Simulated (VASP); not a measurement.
YbB2 in VASP: convergence with k mesh

YbB2:

```
Yb B
1.0
     3.25030    0.00000    0.00000
    -1.62515    2.81484    0.00000
     0.00000    0.00000    3.73150
Yb B
1 2
Direct
  0.00000 0.00000 0.00000
  0.66667 0.33333 0.50000
  0.33333 0.66667 0.50000
```

```yaml
Program: VASP 6.6.1
Task: single point
Functional: PBEsol
Potentials_or_basis: VASP PAW PBE potentials, release 64 (Yb, B_h)
Cutoff: 900 eV
k_mesh: 2 × 2 × 2
Occupations: gaussian, width 0.02 eV
Spin: collinear spin, ferromagnetic start
Starting_moments: "[1.0, 0.0, 0.0] μB"
```

These are the settings of the first run; the series varies k mesh, with any setting tied to it.

Hardware: 1 thread of Intel(R) Xeon(R) 6975P-C (Granite Rapids) (shared host).

**Question.** The values tried are 2 × 2 × 2, 3 × 3 × 3, 4 × 4 × 3, 5 × 5 × 4, 7 × 7 × 5, 8 × 8 × 7, 11 × 11 × 8, 13 × 13 × 10, 15 × 15 × 12, loosest first. From which on does the energy stay within 1 meV/atom of the tightest run that finished?

**Answer.** From 11 × 11 × 8 on.

```tsv
k mesh	energy less the tightest run, at zero smearing (meV/atom)	pressure (GPa)	largest site moment (μB)	SCF cycles	CPU time (s)	peak memory (GiB)
2 × 2 × 2	207.10	-9.90	0.72	37	34	0.24
3 × 3 × 3	97.36	-1.90	0.12	52	57	0.25
4 × 4 × 3	22.09	-2.38	0.16	49	69	0.26
5 × 5 × 4	18.95	-2.00	0.44	52	110	0.27
7 × 7 × 5	5.66	-2.17	0.00	62	190	0.29
8 × 8 × 7	2.18	-2.06	0.07	52	240	0.32
11 × 11 × 8	0.95	-2.06	0.20	42	370	0.41
13 × 13 × 10	-0.19	-2.33	0.00	51	690	0.51
15 × 15 × 12	0.00	-2.34	0.00	55	1100	0.65
```

Against the tightest run, the pressure stays within 0.1 GPa from 13 × 13 × 10 on; the largest site moment stays within 0.02 μB from 13 × 13 × 10 on. Meshes of other sizes hit other points, so gaps and Fermi surfaces needn't settle smoothly. The tightest run that finished is the yardstick and may itself not be fully converged.

Caveat, for the tightest run too: the PAW data sets were made with another functional, which shifts forces and pressure a little; spin-orbit coupling is left out, which moves the levels of the heavy elements; without U or exact exchange the f levels are misplaced, which can close gaps and shift moments and volumes. The state reached can hang on the start; a lower one may exist.
